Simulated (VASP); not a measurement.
# ZnFe (P4/mmm) in VASP: a series of runs

Runs on ZnFe. Level: r2SCAN. Tasks: single point.

Program: VASP 6.6.1. These are calculated values, not measurements. Logs are shortened: lines on timing, memory, paths and dates and some standing lists are left out, and cuts for length are marked.

## Step 1: The cell of the first run

Symmetry: P4/mmm, No. 123, tetragonal system. The conventional cell has a = 2.542 Å, b = 2.542 Å, c = 3.870 Å, α = 90.00°, β = 90.00°, γ = 90.00°. Zn (site symmetry 4/mmm) has 4 Zn at 2.54 Å and 8 Fe at 2.64 Å within 3.4 Å. Fe (site symmetry 4/mmm) has 4 Fe at 2.54 Å and 8 Zn at 2.64 Å within 3.4 Å.

## Step 2: Single point, r2SCAN, collinear spin, ferromagnetic start

The input, POSCAR:

```
ZnFe
1.0
    2.5416021500      0.0000000000      0.0000000000
    0.0000000000      2.5416021500      0.0000000000
    0.0000000000      0.0000000000      3.8701513400
Zn Fe
1 1
Direct
    0.5000000000      0.5000000000      0.5000000000
    0.0000000000      0.0000000000      0.0000000000
```

The input, INCAR.step1:

```
ALGO     = Normal         # electronic algorithm
EDIFF    = 1E-4           # SCF threshold, eV
ENCUT    = 520            # plane-wave cutoff, eV
GGA      = PE             # functional
ISMEAR   = -1             # smearing method
ISPIN    = 2              # spin polarisation
LASPH    = True           # aspherical terms in the spheres
LCHARG   = False          # write CHGCAR
LMAXMIX  = 4              # l up to which the mixer works
LREAL    = False          # projectors in reciprocal space
LWAVE    = True           # write WAVECAR
MAGMOM   = 0 3            # initial moments
NBANDS   = 21             # bands
NELM     = 150            # most SCF steps
PREC     = Accurate       # precision mode
SIGMA    = 0.08           # smearing width, eV
```

The input, INCAR.step2:

```
ALGO     = Normal         # electronic algorithm
EDIFF    = 1E-6           # SCF threshold, eV
ENCUT    = 520            # plane-wave cutoff, eV
ISIF     = 2              # what is computed and relaxed
ISMEAR   = -1             # smearing method
ISPIN    = 2              # spin polarisation
ISTART   = 1            
LASPH    = True           # aspherical terms in the spheres
LCHARG   = False          # write CHGCAR
LMAXMIX  = 4              # l up to which the mixer works
LMIXTAU  = True         
LORBIT   = 11             # projections on sites
LREAL    = False          # projectors in reciprocal space
LWAVE    = False          # write WAVECAR
MAGMOM   = 0 3            # initial moments
METAGGA  = R2SCAN         # meta-GGA
NBANDS   = 21             # bands
NELM     = 150            # most SCF steps
PREC     = Accurate       # precision mode
SIGMA    = 0.08           # smearing width, eV
```

The input, KPOINTS:

```
k-points
0
Gamma
  11 11 8
```

Potentials or basis: VASP PAW PBE potentials, release 64 (Zn, Fe).

The run is started by

```bash
$ cat potpaw_PBE.64/Zn/POTCAR potpaw_PBE.64/Fe/POTCAR > POTCAR
$ cp INCAR.step1 INCAR
$ mpirun -np 1 vasp_std > vasp.out
$ cp INCAR.step2 INCAR
$ mpirun -np 1 vasp_std > vasp.out
```

OUTCAR:

```text
EDIFF = 1E-6
   ENCUT = 520
   ISIF = 2
   ISMEAR = -1
   ISPIN = 2
   ISTART = 1
   LASPH = True
   LORBIT = 11
   LREAL = False
   METAGGA = R2SCAN
   NELM = 150
   PREC = Accurate

 ion  position               nearest neighbor table
   1  0.500  0.500  0.500-   2 2.64   2 2.64   2 2.64   2 2.64   2 2.64   2 2.64   2 2.64   2 2.64

   2  0.000  0.000  0.000-   1 2.64   1 2.64   1 2.64   1 2.64   1 2.64   1 2.64   1 2.64   1 2.64

  LATTYP: Found a simple tetragonal cell.
 ALAT       =     2.5416021500
 C/A-ratio  =     1.5227211466

  Lattice vectors:

 A1 = (   2.5416021500,   0.0000000000,   0.0000000000)
 A2 = (   0.0000000000,   2.5416021500,   0.0000000000)
 A3 = (   0.0000000000,   0.0000000000,   3.8701513400)

Analysis of symmetry for initial positions (statically):
=====================================================================
 Subroutine PRICEL returns:
 Original cell was already a primitive cell.

 Routine SETGRP: Setting up the symmetry group for a
 simple tetragonal supercell.

 Subroutine GETGRP returns: Found 16 space group operations
 (whereof 16 operations were pure point group operations)
 out of a pool of 16 trial point group operations.

The static configuration has the point symmetry D_4h.

Analysis of symmetry for dynamics (positions and initial velocities):
=====================================================================
 Subroutine PRICEL returns:
 Original cell was already a primitive cell.

 Routine SETGRP: Setting up the symmetry group for a
 simple tetragonal supercell.

 Subroutine GETGRP returns: Found 16 space group operations
 (whereof 16 operations were pure point group operations)
 out of a pool of 16 trial point group operations.

The dynamic configuration has the point symmetry D_4h.

Analysis of structural, dynamic, and magnetic symmetry:
=====================================================================
 Subroutine PRICEL returns:
 Original cell was already a primitive cell.

 Routine SETGRP: Setting up the symmetry group for a
 simple tetragonal supercell.

 Subroutine GETGRP returns: Found 16 space group operations
 (whereof 16 operations were pure point group operations)
 out of a pool of 16 trial point group operations.

The overall configuration has the point symmetry D_4h.

 Subroutine INISYM returns: Found 16 space group operations
 (whereof 16 operations are pure point group operations),
 and found     1 'primitive' translations

----------------------------------------------------------------------------------------

                                     Primitive cell

  volume of cell :      25.0002

  direct lattice vectors                    reciprocal lattice vectors
     2.541602150  0.000000000  0.000000000     0.393452610  0.000000000  0.000000000
     0.000000000  2.541602150  0.000000000     0.000000000  0.393452610  0.000000000
     0.000000000  0.000000000  3.870151340     0.000000000  0.000000000  0.258387828

  length of vectors
     2.541602150  2.541602150  3.870151340     0.393452610  0.393452610  0.258387828

  position of ions in fractional coordinates (direct lattice)
     0.500000000  0.500000000  0.500000000
     0.000000000  0.000000000  0.000000000

  ion indices of the primitive-cell ions
   primitive index   ion index
                 1           1
                 2           2

----------------------------------------------------------------------------------------

 KPOINTS: k-points

Automatic generation of k-mesh.
 Grid dimensions read from file:
 generate k-points for:   11   11    8

 Generating k-lattice:

  Cartesian coordinates                     Fractional coordinates (reciprocal lattice)
     0.035768419  0.000000000  0.000000000     0.090909091  0.000000000  0.000000000
     0.000000000  0.035768419  0.000000000     0.000000000  0.090909091  0.000000000
     0.000000000  0.000000000  0.032298479     0.000000000  0.000000000  0.125000000

  Length of vectors
     0.035768419  0.035768419  0.032298479

  Shift w.r.t. Gamma in fractional coordinates (k-lattice)
     0.000000000  0.000000000  0.000000000

 Subroutine IBZKPT returns following result:
 ===========================================

 Found    105 irreducible k-points:

 Following reciprocal coordinates:
            Coordinates               Weight
  0.000000  0.000000  0.000000      1.000000
  0.090909  0.000000  0.000000      4.000000
  0.181818  0.000000  0.000000      4.000000
  0.272727  0.000000  0.000000      4.000000
  0.363636  0.000000  0.000000      4.000000
  0.454545  0.000000  0.000000      4.000000
[... 16 lines left out ...]
  0.090909  0.000000  0.125000      8.000000
  0.181818  0.000000  0.125000      8.000000
 [... further k-points ...]
   k-points           NKPTS =    105   k-points in BZ     NKDIM =    105   number of bands    NBANDS=     21
   number of dos      NEDOS =    301   number of ions     NIONS =      2
   total plane-waves  NPLWV =  12000
[... 29 lines left out ...]
   EFERMI =   0.00;   METHOD = LEGACY
   ISMEAR =    -1;   SIGMA  =   0.08  broadening in eV -4-tet -1-fermi 0-gaus
   EFERMI_NEDOS =   21; number of points for ismear=-14 and -15
   IALGO  =     38    algorithm
   IMIX   =      4    mixing-type and parameters
     AMIX     =   0.40;   BMIX     =  1.00
     AMIX_MAG =   1.60;   BMIX_MAG =  1.00
  volume/ion in A,a.u.               =      12.50        84.35
  Fermi-wavevector in a.u.,A,eV,Ry     =   1.519744  2.871900 31.424317  2.309622
  Thomas-Fermi vector in A             =   2.628689
   LORBIT       =     11    0 simple, 1 ext, 2 COOP (PROOUT), +10 PAW based schemes
   METAGGA = R2SCAN    functional components
   LHFCALC =     F    Hartree Fock is set to
   AEXX    =    0.0000 exact exchange contribution
   IVDW    =     0    specifies the selected vdW correction
   LEPSILON=     F    determine dielectric tensor
   LRPA    =     F    only Hartree local field effects (RPA)
 spin polarized calculation
  energy-cutoff  :      520.00
  volume of cell :       25.00
 maximum number of plane-waves:       686
 NGX is ok and might be reduce to    20
   NGX =  9   NGY =  9   NGZ = 15

 number of electron      19.9999986 magnetization       2.5054542

 Free energy of the ion-electron system (eV)
  ---------------------------------------------------
  ext. energy  EPLUGINS =         0.00000000
  ---------------------------------------------------
  free energy    TOTEN  =       -23.29437852 eV

  energy without entropy =      -23.27422369  energy(sigma->0) =      -23.28430111

 E-fermi :   4.6561     XC(G=0): -13.7494

 val. band max:        4.6541134206   @ k =   0.4545   0.2727   0.0000
 cond. band min:       4.6743794205   @ k =   0.3636   0.2727   0.2500
 fundamental gap:      0.0202659999
 Fermi energy:         4.6560582018

 spin component 1

 k-point     1 :       0.0000    0.0000    0.0000
  band No.  band energies     occupation
      1      -5.8616      1.00000
      2      -3.7876      1.00000
      3      -3.5935      1.00000
      4      -2.6786      1.00000
      5      -2.6786      1.00000
      6      -2.4150      1.00000
[... 13 lines left out ...]
     20      29.5263      0.00000
     21      29.5263      0.00000
[... 529 lines left out ...]
 k-point    24 :       0.1818    0.0000    0.1250
  band No.  band energies     occupation
      1      -4.8984      1.00000
      2      -3.6064      1.00000
      3      -3.3517      1.00000
      4      -2.8928      1.00000
      5      -2.6398      1.00000
      6      -2.5381      1.00000
[... 13 lines left out ...]
     20      28.7590      0.00000
     21      30.7458      0.00000

 [... further k-points ...]

 spin component 2

 k-point     1 :       0.0000    0.0000    0.0000
  band No.  band energies     occupation
      1      -6.1846      1.00000
      2      -3.8318      1.00000
      3      -3.6320      1.00000
      4      -2.6156      1.00000
      5      -2.6156      1.00000
      6      -2.3866      1.00000
[... 13 lines left out ...]
     20      30.4966      0.00000
     21      30.4967      0.00000
[... 529 lines left out ...]
 k-point    24 :       0.1818    0.0000    0.1250
  band No.  band energies     occupation
      1      -5.1943      1.00000
      2      -3.6573      1.00000
      3      -3.3979      1.00000
      4      -2.8675      1.00000
      5      -2.5860      1.00000
      6      -2.5140      1.00000
[... 13 lines left out ...]
     20      29.6486      0.00000
     21      31.1327      0.00000

 [... further k-points ...]

------------------------ aborting loop because EDIFF is reached ----------------------------------------

  FORCE on cell =-STRESS in cart. coord.  units (eV):
  Direction    XX          YY          ZZ          XY          YZ          ZX
  --------------------------------------------------------------------------------------
  -------------------------------------------------------------------------------------
  Total        0.0331477      0.0331477      0.1699831      0.0000000      0.0000000      0.0000000
  in kB        2.1243267      2.1243267     10.8936425      0.0000000      0.0000000      0.0000000
  external PRESSURE =       5.0474319 kB  Pullay stress =       0.0000000 kB

 VOLUME and BASIS-vectors are now :
 -----------------------------------------------------------------------------
  energy-cutoff  :      520.00
  volume of cell :       25.00
      direct lattice vectors                 reciprocal lattice vectors
     2.541602150  0.000000000  0.000000000     0.393452610  0.000000000  0.000000000
     0.000000000  2.541602150  0.000000000     0.000000000  0.393452610  0.000000000
     0.000000000  0.000000000  3.870151340     0.000000000  0.000000000  0.258387828

 POSITION                                       TOTAL-FORCE (eV/Angst)
 -----------------------------------------------------------------------------------
      1.27080      1.27080      1.93508         0.000000      0.000000      0.000000
      0.00000      0.00000      0.00000         0.000000      0.000000      0.000000
 -----------------------------------------------------------------------------------
    total drift:                               -0.000000      0.000000      0.000000

  FREE ENERGIE OF THE ION-ELECTRON SYSTEM (eV)
  ---------------------------------------------------
  free  energy   TOTEN  =       -23.2943785173 eV

  energy  without entropy=      -23.2742236939  energy(sigma->0) =      -23.28430111

 total charge

# of ion       s       p       d       tot
------------------------------------------
    1        0.623   0.617   9.736  10.976
    2        0.424   0.478   6.186   7.088
--------------------------------------------------
tot          1.046   1.095  15.922  18.063

 magnetization (x)

# of ion       s       p       d       tot
------------------------------------------
    1       -0.027  -0.097   0.014  -0.109
    2        0.021  -0.016   2.693   2.698
--------------------------------------------------
tot         -0.006  -0.112   2.708   2.589
```

Run time: 3 min. Hardware: 1 thread of AMD EPYC 9R45 (Zen 5), shared host; peak memory 0.18 GiB.

What came out:

| Property | Result |
| --- | --- |
| Free energy | -23.2944 eV |
| Pressure | 0.5 GPa |
| Net moment | 2.51 μB per cell |
| Site moments | Zn -0.11; Fe +2.70 μB |
| Valence electrons inside the program's atomic spheres | Zn 10.98; Fe 7.09 |

Levels at points of the mesh, in eV from the Fermi level:
Spin up:
| k point | band 8 | band 9 | band 10 | band 11 | band 12 | band 13 | band 14 | band 15 |
| --- | --- | --- | --- | --- | --- | --- | --- | --- |
| (0.00, 0.00, 0.00) | -3.98 | -2.35 | -2.35 | -2.06 | -0.48 | 4.98 | 13.21 | 13.21 |
| (0.00, 0.00, 0.50) | -4.04 | -3.30 | -2.54 | -2.54 | -2.07 | 14.91 | 15.81 | 15.98 |
Spin down:
| k point | band 5 | band 6 | band 7 | band 8 | band 9 | band 10 | band 11 | band 12 | band 13 | band 14 |
| --- | --- | --- | --- | --- | --- | --- | --- | --- | --- | --- |
| (0.00, 0.00, 0.00) | -7.27 | -7.04 | -2.00 | -1.94 | -0.71 | 1.58 | 1.58 | 2.83 | 6.30 | 13.48 |
| (0.00, 0.00, 0.50) | -7.25 | -7.15 | -7.04 | -2.06 | -0.39 | 1.33 | 1.33 | 2.82 | 14.91 | 16.17 |

Caveat: the PAW data sets were made with another functional, which shifts forces and pressure a little.

## Step 3: Single point, r2SCAN, collinear spin, ferromagnetic start

POSCAR is that of step 2.

The input, INCAR.step1:

```
ALGO = Normal
EDIFF = 1E-4
ENCUT = 520
GGA = PE
ISMEAR = -1
ISPIN = 2
LASPH = True
LCHARG = False
LMAXMIX = 4
LREAL = False
LWAVE = True
MAGMOM = 0 0.83
NBANDS = 21
NELM = 150
NUPDOWN = 0.83
PREC = Accurate
SIGMA = 0.08
```

The input, INCAR.step2:

```
ALGO = Normal
EDIFF = 1E-7
ENCUT = 520
ISIF = 2
ISMEAR = -1
ISPIN = 2
ISTART = 1
LASPH = True
LCHARG = False
LMAXMIX = 4
LMIXTAU = True
LORBIT = 11
LREAL = False
LWAVE = False
MAGMOM = 0 0.83
METAGGA = R2SCAN
NBANDS = 21
NELM = 150
NUPDOWN = 0.83
PREC = Accurate
SIGMA = 0.08
```

KPOINTS is that of step 2.

Potentials or basis: VASP PAW PBE potentials, release 64 (Zn, Fe).

The run is started by

```bash
$ cat potpaw_PBE.64/Zn/POTCAR potpaw_PBE.64/Fe/POTCAR > POTCAR
$ cp INCAR.step1 INCAR
$ mpirun -np 1 vasp_std > vasp.out
$ cp INCAR.step2 INCAR
$ mpirun -np 1 vasp_std > vasp.out
```

It took 13 min on 1 thread of AMD EPYC 9R45 (Zen 5), shared host; peak memory 0.19 GiB.

The run converged. Its results:

* Free energy: -22.4891 eV
* Pressure: -5.7 GPa
* Net moment: 0.83 μB per cell
* Site moments: Zn -0.11; Fe +1.04 μB
* Valence electrons inside the program's atomic spheres: Zn 10.95; Fe 7.13

Stress tensor (GPa, compression positive):
```
-4.77  0.00  0.00
 0.00 -4.77  0.00
 0.00  0.00 -7.48
```

Caveat: the cell stands under tension; the PAW data sets were made with another functional, which shifts forces and pressure a little; the total moment is fixed, so each spin has its own Fermi level and the state may be an excited one.

## Step 4: Single point, r2SCAN, collinear spin, ferromagnetic start

POSCAR is that of step 3.

The input, INCAR.step1:

```
SYSTEM = ZnFe
ALGO = Normal
EDIFF = 1E-4
ENCUT = 520
GGA = PE
ISMEAR = -1
ISPIN = 2
LASPH = .TRUE.
LCHARG = .FALSE.
LMAXMIX = 4
LREAL = .FALSE.
LWAVE = .TRUE.
MAGMOM = 0 1.69
NBANDS = 21
NELM = 150
NUPDOWN = 1.69
PREC = Accurate
SIGMA = 0.08
```

The input, INCAR.step2:

```
SYSTEM = ZnFe
ALGO = Normal
EDIFF = 1E-6
ENCUT = 520
ISIF = 2
ISMEAR = -1
ISPIN = 2
ISTART = 1
LASPH = .TRUE.
LCHARG = .FALSE.
LMAXMIX = 4
LMIXTAU = .TRUE.
LORBIT = 11
LREAL = .FALSE.
LWAVE = .FALSE.
MAGMOM = 0 1.69
METAGGA = R2SCAN
NBANDS = 21
NELM = 150
NUPDOWN = 1.69
PREC = Accurate
SIGMA = 0.08
```

The input, KPOINTS:

```
k-points
0
G
  11 11 8
  0 0 0
```

The run is started by

```bash
$ cat potpaw_PBE.64/Zn/POTCAR potpaw_PBE.64/Fe/POTCAR > POTCAR
$ cp INCAR.step1 INCAR
$ mpirun -np 1 vasp_std > vasp.out
$ cp INCAR.step2 INCAR
$ mpirun -np 1 vasp_std > vasp.out
```

It took 3.8 min on 1 thread of AMD EPYC 9R45 (Zen 5), shared host; peak memory 0.18 GiB.

The run converged. Its results:

```yaml
Free_energy: -22.9922 eV
Pressure: -4.5 GPa
Net_moment: 1.69 μB per cell
Site_moments: Zn -0.15; Fe +1.98 μB
Valence_electrons_inside_the_program's_atomic_spheres: Zn 10.95; Fe 7.13
```

Stress tensor (GPa, compression positive):
```
-4.43  0.00  0.00
 0.00 -4.43  0.00
 0.00  0.00 -4.73
```

Caveat: the cell stands under tension; the PAW data sets were made with another functional, which shifts forces and pressure a little; the total moment is fixed, so each spin has its own Fermi level and the state may be an excited one.

## Step 5: Single point, r2SCAN, collinear spin, ferromagnetic start

POSCAR is that of step 4.

The input, INCAR.step1:

```
SYSTEM = ZnFe
  PREC = Accurate
  ENCUT = 520
  ISMEAR = -1
  SIGMA = 0.08
  LREAL = .FALSE.
  LASPH = .TRUE.
  NELM = 150
  ISPIN = 2
  MAGMOM = 0 2.27
  NUPDOWN = 2.27
  LMAXMIX = 4
  NBANDS = 21
  GGA = PE
  ALGO = Normal
  EDIFF = 1E-4
  LWAVE = .TRUE.
  LCHARG = .FALSE.
```

The input, INCAR.step2:

```
SYSTEM = ZnFe
  PREC = Accurate
  ENCUT = 520
  EDIFF = 1E-6
  ISMEAR = -1
  SIGMA = 0.08
  LREAL = .FALSE.
  LASPH = .TRUE.
  NELM = 150
  ALGO = Normal
  ISIF = 2
  LWAVE = .FALSE.
  LCHARG = .FALSE.
  ISPIN = 2
  MAGMOM = 0 2.27
  LORBIT = 11
  NUPDOWN = 2.27
  LMAXMIX = 4
  METAGGA = R2SCAN
  LMIXTAU = .TRUE.
  NBANDS = 21
  ISTART = 1
```

The input, KPOINTS:

```
regular mesh
0
G
  11 11 8
  0 0 0
```

The run is started by

```bash
$ cat potpaw_PBE.64/Zn/POTCAR potpaw_PBE.64/Fe/POTCAR > POTCAR
$ cp INCAR.step1 INCAR
$ mpirun -np 1 vasp_std > vasp.out
$ cp INCAR.step2 INCAR
$ mpirun -np 1 vasp_std > vasp.out
```

Run time: 4 min. Hardware: 1 thread of AMD EPYC 9R45 (Zen 5), shared host; peak memory 0.18 GiB.

Results (log left out):

```
Free energy                                           : -23.2649 eV
Pressure                                              : -1.4 GPa
Net moment                                            : 2.27 μB per cell
Site moments                                          : Zn -0.14; Fe +2.52 μB
Valence electrons inside the program's atomic spheres : Zn 10.97; Fe 7.10
```

Stress tensor (GPa, compression positive):
```
-1.18  0.00  0.00
 0.00 -1.18  0.00
 0.00  0.00 -1.74
```

Caveat: the PAW data sets were made with another functional, which shifts forces and pressure a little; the total moment is fixed, so each spin has its own Fermi level and the state may be an excited one.

## Step 6: The runs side by side

```tsv
fixed moment (μB)	pressure (GPa)	moment (μB)
-	0.5	2.51
0.83	-5.7	0.83
1.69	-4.5	1.69
2.27	-1.4	2.27
```

Alike in all rows: task single point; level r2SCAN; potentials or basis VASP PAW PBE potentials, release 64 (Zn, Fe); spin collinear, ferromagnetic start; cell as given; k mesh 11 × 11 × 8; cutoff (eV) 520; smearing fermi-dirac 0.08 eV.

Caveats: the PAW data sets were made with another functional, which shifts forces and pressure a little; the total moment is fixed, so each spin has its own Fermi level and the state may be an excited one (at least some runs); the cell stands under tension (at least some runs).

Total energies depend on the potentials used, so only differences within one code and one set of settings carry meaning.
